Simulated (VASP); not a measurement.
# CrBr2 (C2/m) in VASP: single point with PBEsol+U

Aim: the single point of CrBr2 with PBEsol+U.

All numbers are computed with VASP 6.6.1; they aren't measurements. Logs are shortened: lines on timing, memory, paths and dates and some standing lists are left out, and cuts for length are marked.

## 1. The cell of the first run

The structure is monoclinic, space group C2/m (No. 12). The conventional cell has a = 7.489 Å, b = 3.662 Å, c = 6.507 Å, α = 90.00°, β = 96.41°, γ = 90.00°. Cr (site symmetry 2/m) has 6 Br at 2.55 to 3.20 Å within 3.4 Å. Within 3.7 Å of Br (site symmetry m) lie 3 Cr at 2.55 to 3.20 Å and 3 Br at 3.54 to 3.66 Å.

## 2. Single point, PBEsol+U, collinear spin, antiferromagnetic start

Contents of INCAR:

```
SYSTEM = CrBr2
ALGO = Normal ; EDIFF = 1E-7
ENCUT = 520 ; GGA = PS
ISIF = 2 ; ISMEAR = -1
ISPIN = 2 ; KPAR = 4
LASPH = .True. ; LCHARG = .False.
LDAU = .True. ; LDAUJ = 0 0
LDAUL = 2 -1 ; LDAUPRINT = 1
LDAUTYPE = 2 ; LDAUU = 6.12 0
LMAXMIX = 4 ; LORBIT = 11
LREAL = .False. ; LWAVE = .False.
MAGMOM = 3.99 -3.99 0 0 0 0 ; NBANDS = 39
NELM = 150 ; PREC = Accurate
SIGMA = 0.05
```

Contents of KPOINTS:

```
k-points
0
Gamma
  7 5 5
  0 0 0
```

Contents of POSCAR:

```
CrBr2
1.0
    3.7446690000     -1.8310550000      0.0000000000
    3.7446690000      5.4931650000      0.0000000000
    3.0178220000      1.8310550000      6.4659460000
Cr Br
2 4
Direct
    0.0000000000      0.0000000000      0.0000000000
    0.5000000000      0.5000000000      0.0000000000
    0.8520470000      0.2062730000      0.2332280000
    0.3520470000      0.7062730000      0.2332280000
    0.1479530000      0.7937270000      0.7667720000
    0.6479530000      0.2937270000      0.7667720000
```

Potentials or basis: VASP PAW PBE potentials, release 64 (Cr_pv, Br).

Launch:

```sh
$ cat potpaw_PBE.64/Cr_pv/POTCAR potpaw_PBE.64/Br/POTCAR > POTCAR
$ mpirun -np 4 vasp_std > vasp.out
```

OUTCAR:

```text
SYSTEM = CrBr2
   EDIFF = 1E-7
   ENCUT = 520
   GGA = PS
   ISIF = 2
   ISMEAR = -1
   ISPIN = 2
   LASPH = .True.
   LORBIT = 11
   LREAL = .False.
   NELM = 150
   PREC = Accurate

 ion  position               nearest neighbor table
   1  0.000  0.000  0.000-   4 2.55   6 2.55   5 2.55   3 2.55
   2  0.500  0.500  0.000-   3 2.55   5 2.55   4 2.55   6 2.55
   3  0.852  0.206  0.233-   2 2.55   1 2.55
   4  0.352  0.706  0.233-   1 2.55   2 2.55
   5  0.148  0.794  0.767-   2 2.55   1 2.55
   6  0.648  0.294  0.767-   1 2.55   2 2.55

  LATTYP: Found a triclinic cell.
 ALAT       =     7.4664458672
 B/A-ratio  =     1.0810908829
 C/A-ratio  =     1.3247925164
 COS(alpha) =     0.0002437868
 COS(beta)  =     0.4171162447
 COS(gamma) =     0.8588919680

  Lattice vectors:

 A1 = (  -0.7268470000,  -3.6621100000,   6.4659460000)
 A2 = (  -4.4715160000,  -1.8310550000,   6.4659460000)
 A3 = (   3.7446690000,  -9.1552750000,   0.0000000000)

Analysis of symmetry for initial positions (statically):
=====================================================================
 Subroutine PRICEL returns following result:

  LATTYP: Found a base centered monoclinic cell.
 ALAT       =     7.4893380000
 B/A-ratio  =     0.4889764623
 C/A-ratio  =     0.8687911734
 COS(beta)  =    -0.1117079729
[... 12 lines left out ...]
 Subroutine GETGRP returns: Found  2 space group operations
 (whereof  2 operations were pure point group operations)
 out of a pool of  2 trial point group operations.

The static configuration has the point symmetry S_2 .

Analysis of symmetry for dynamics (positions and initial velocities):
=====================================================================
 Subroutine PRICEL returns following result:

  LATTYP: Found a base centered monoclinic cell.
 ALAT       =     7.4893380000
 B/A-ratio  =     0.4889764623
 C/A-ratio  =     0.8687911734
 COS(beta)  =    -0.1117079729
[... 12 lines left out ...]
 Subroutine GETGRP returns: Found  2 space group operations
 (whereof  2 operations were pure point group operations)
 out of a pool of  2 trial point group operations.

The dynamic configuration has the point symmetry S_2 .

[... 229 lines left out ...]
  o =  0.9321  v =  0.0000  0.0000  0.0000  0.0000  0.0000  0.7720 -0.4771 -0.2396  0.3088  0.1539      0.0000  0.0000  0.0000  0.0000  0.0000  0.0000  0.0000  0.0000  0.0000  0.0000
  o =  0.9323  v =  0.0000  0.0000  0.0000  0.0000  0.0000 -0.3541  0.2167 -0.5622  0.5649  0.4388      0.0000  0.0000  0.0000  0.0000  0.0000  0.0000  0.0000  0.0000  0.0000  0.0000
  o =  0.9346  v =  0.0000  0.0000  0.0000  0.0000  0.0000 -0.0084  0.0057  0.7815  0.3957  0.4823      0.0000  0.0000  0.0000  0.0000  0.0000  0.0000  0.0000  0.0000  0.0000  0.0000
  o =  0.9377  v =  0.0000  0.0000  0.0000  0.0000  0.0000  0.0561 -0.0305 -0.1257 -0.6549  0.7424      0.0000  0.0000  0.0000  0.0000  0.0000  0.0000  0.0000  0.0000  0.0000  0.0000

 number of electron      51.9999999 magnetization       0.0000000

 Free energy of the ion-electron system (eV)
  ---------------------------------------------------
  ext. energy  EPLUGINS =         0.00000000
  ---------------------------------------------------
  free energy    TOTEN  =       -26.84165448 eV

  energy without entropy =      -26.84165448  energy(sigma->0) =      -26.84165448

 E-fermi :   1.4947     XC(G=0):  -8.4224

 val. band max:        0.3062443682   @ k =  -0.0000   0.4000  -0.0000
 cond. band min:       3.5287948878   @ k =   0.1429  -0.4000   0.4000
 fundamental gap:      3.2225505197
 Fermi energy:         1.4946915150

 spin component 1

 k-point     1 :       0.0000    0.0000    0.0000
  band No.  band energies     occupation
      1     -42.3655      1.00000
      2     -42.3582      1.00000
      3     -41.8372      1.00000
      4     -38.8026      1.00000
      5     -38.7898      1.00000
      6     -37.6159      1.00000
[... 1961 lines left out ...]
     37       8.0580      0.00000
     38       8.5836      0.00000

 [... further k-points ...]

 [bands above 38 left out]

------------------------ aborting loop because EDIFF is reached ----------------------------------------

  FORCE on cell =-STRESS in cart. coord.  units (eV):
  Direction    XX          YY          ZZ          XY          YZ          ZX
  --------------------------------------------------------------------------------------
  -------------------------------------------------------------------------------------
  Total       -0.8419856      1.4368697      1.1726484     -0.0394271     -0.0069432      1.5138578
  in kB       -7.6069118     12.9813866     10.5942818     -0.3562040     -0.0627286     13.6769352
  external PRESSURE =       5.3229189 kB  Pullay stress =       0.0000000 kB

 VOLUME and BASIS-vectors are now :
 -----------------------------------------------------------------------------
  energy-cutoff  :      520.00
  volume of cell :      177.34
      direct lattice vectors                 reciprocal lattice vectors
     3.744669000 -1.831055000  0.000000000     0.200284725 -0.136533310 -0.054813889
     3.744669000  5.493165000  0.000000000     0.066761575  0.136533310 -0.069823433
     3.017822000  1.831055000  6.465946000     0.000000000  0.000000000  0.154656411

 POSITION                                       TOTAL-FORCE (eV/Angst)
 -----------------------------------------------------------------------------------
      0.00000      0.00000      0.00000        -0.000000     -0.000000     -0.000000
      3.74467      1.83106      0.00000        -0.000000     -0.000000     -0.000000
      4.66690      0.00000      1.50804         0.247441     -0.001161      0.189136
      4.66690      3.66211      1.50804         0.247441     -0.001161      0.189136
      5.84026      5.49316      4.95791        -0.247441      0.001161     -0.189136
      5.84026      1.83105      4.95791        -0.247441      0.001161     -0.189136
 -----------------------------------------------------------------------------------
    total drift:                               -0.000000     -0.000000     -0.000000

  FREE ENERGIE OF THE ION-ELECTRON SYSTEM (eV)
  ---------------------------------------------------
  free  energy   TOTEN  =       -26.8416544777 eV

  energy  without entropy=      -26.8416544777  energy(sigma->0) =      -26.84165448

 total charge

# of ion       s       p       d       tot
------------------------------------------
    1        0.220   6.160   4.085  10.465
    2        0.220   6.160   4.085  10.465
    3        1.602   3.262   0.017   4.880
    4        1.602   3.262   0.017   4.880
    5        1.602   3.262   0.017   4.880
    6        1.602   3.262   0.017   4.880
--------------------------------------------------
tot          6.847  25.368   8.236  40.451

 magnetization (x)

# of ion       s       p       d       tot
------------------------------------------
    1        0.051   0.025   3.770   3.846
    2       -0.051  -0.025  -3.770  -3.846
    3       -0.001  -0.005  -0.000  -0.007
    4        0.001   0.005   0.000   0.007
    5       -0.001  -0.005  -0.000  -0.007
    6        0.001   0.005   0.000   0.007
--------------------------------------------------
tot          0.000   0.000   0.000   0.000
```

Wall time 4.2 min (4 MPI ranks of AMD EPYC 9R45 (Zen 5), shared host); peak memory 0.91 GiB.

What came out:

| Property | Result |
| --- | --- |
| Free energy | -26.8417 eV |
| Pressure | 0.5 GPa |
| Largest force | 0.311 eV/Å |
| Band gap on the k mesh | 3.22 eV |
| Net moment | 0.00 μB per cell |
| Site moments | Cr +3.85, -3.85; Br -0.01, +0.01 (each value once) μB |
| Valence electrons inside the program's atomic spheres | Cr 10.46; Br 4.88 |

Forces on the atoms (eV/Å):
```
Cr   0.000  0.000  0.000
Cr   0.000  0.000  0.000
Br   0.247 -0.001  0.189
Br   0.247 -0.001  0.189
Br  -0.247  0.001 -0.189
Br  -0.247  0.001 -0.189
```

Levels at points of the mesh, in eV from the valence-band top:
Spin up:
```csv
k point,band 24,band 25,band 26,band 27,band 28,band 29
"(0.00, 0.00, 0.00)",-0.55,-0.47,-0.11,3.66,4.08,5.44
```
Spin down:
| k point | band 23 | band 24 | band 25 | band 26 | band 27 | band 28 | band 29 | band 30 |
| --- | --- | --- | --- | --- | --- | --- | --- | --- |
| (0.00, 0.00, 0.00) | -0.56 | -0.55 | -0.47 | -0.11 | 3.66 | 4.08 | 5.44 | 5.56 |

Eigenvalues of the final occupation matrices:
```
    site  spin  trace               eigenvalues
site 1 d     1   3.94  0.21 0.93 0.93 0.93 0.94
site 1 d     2   0.16  0.01 0.01 0.01 0.03 0.10
site 2 d     1   0.16  0.01 0.01 0.01 0.03 0.10
site 2 d     2   3.94  0.21 0.93 0.93 0.93 0.94
```

Caveat: the PAW data sets were made with another functional, which shifts forces and pressure a little; this functional lacks dispersion, which binds layers or chains, so the pressure and a relaxed spacing across them are unreliable. The state reached can hang on the start; a lower one may exist.
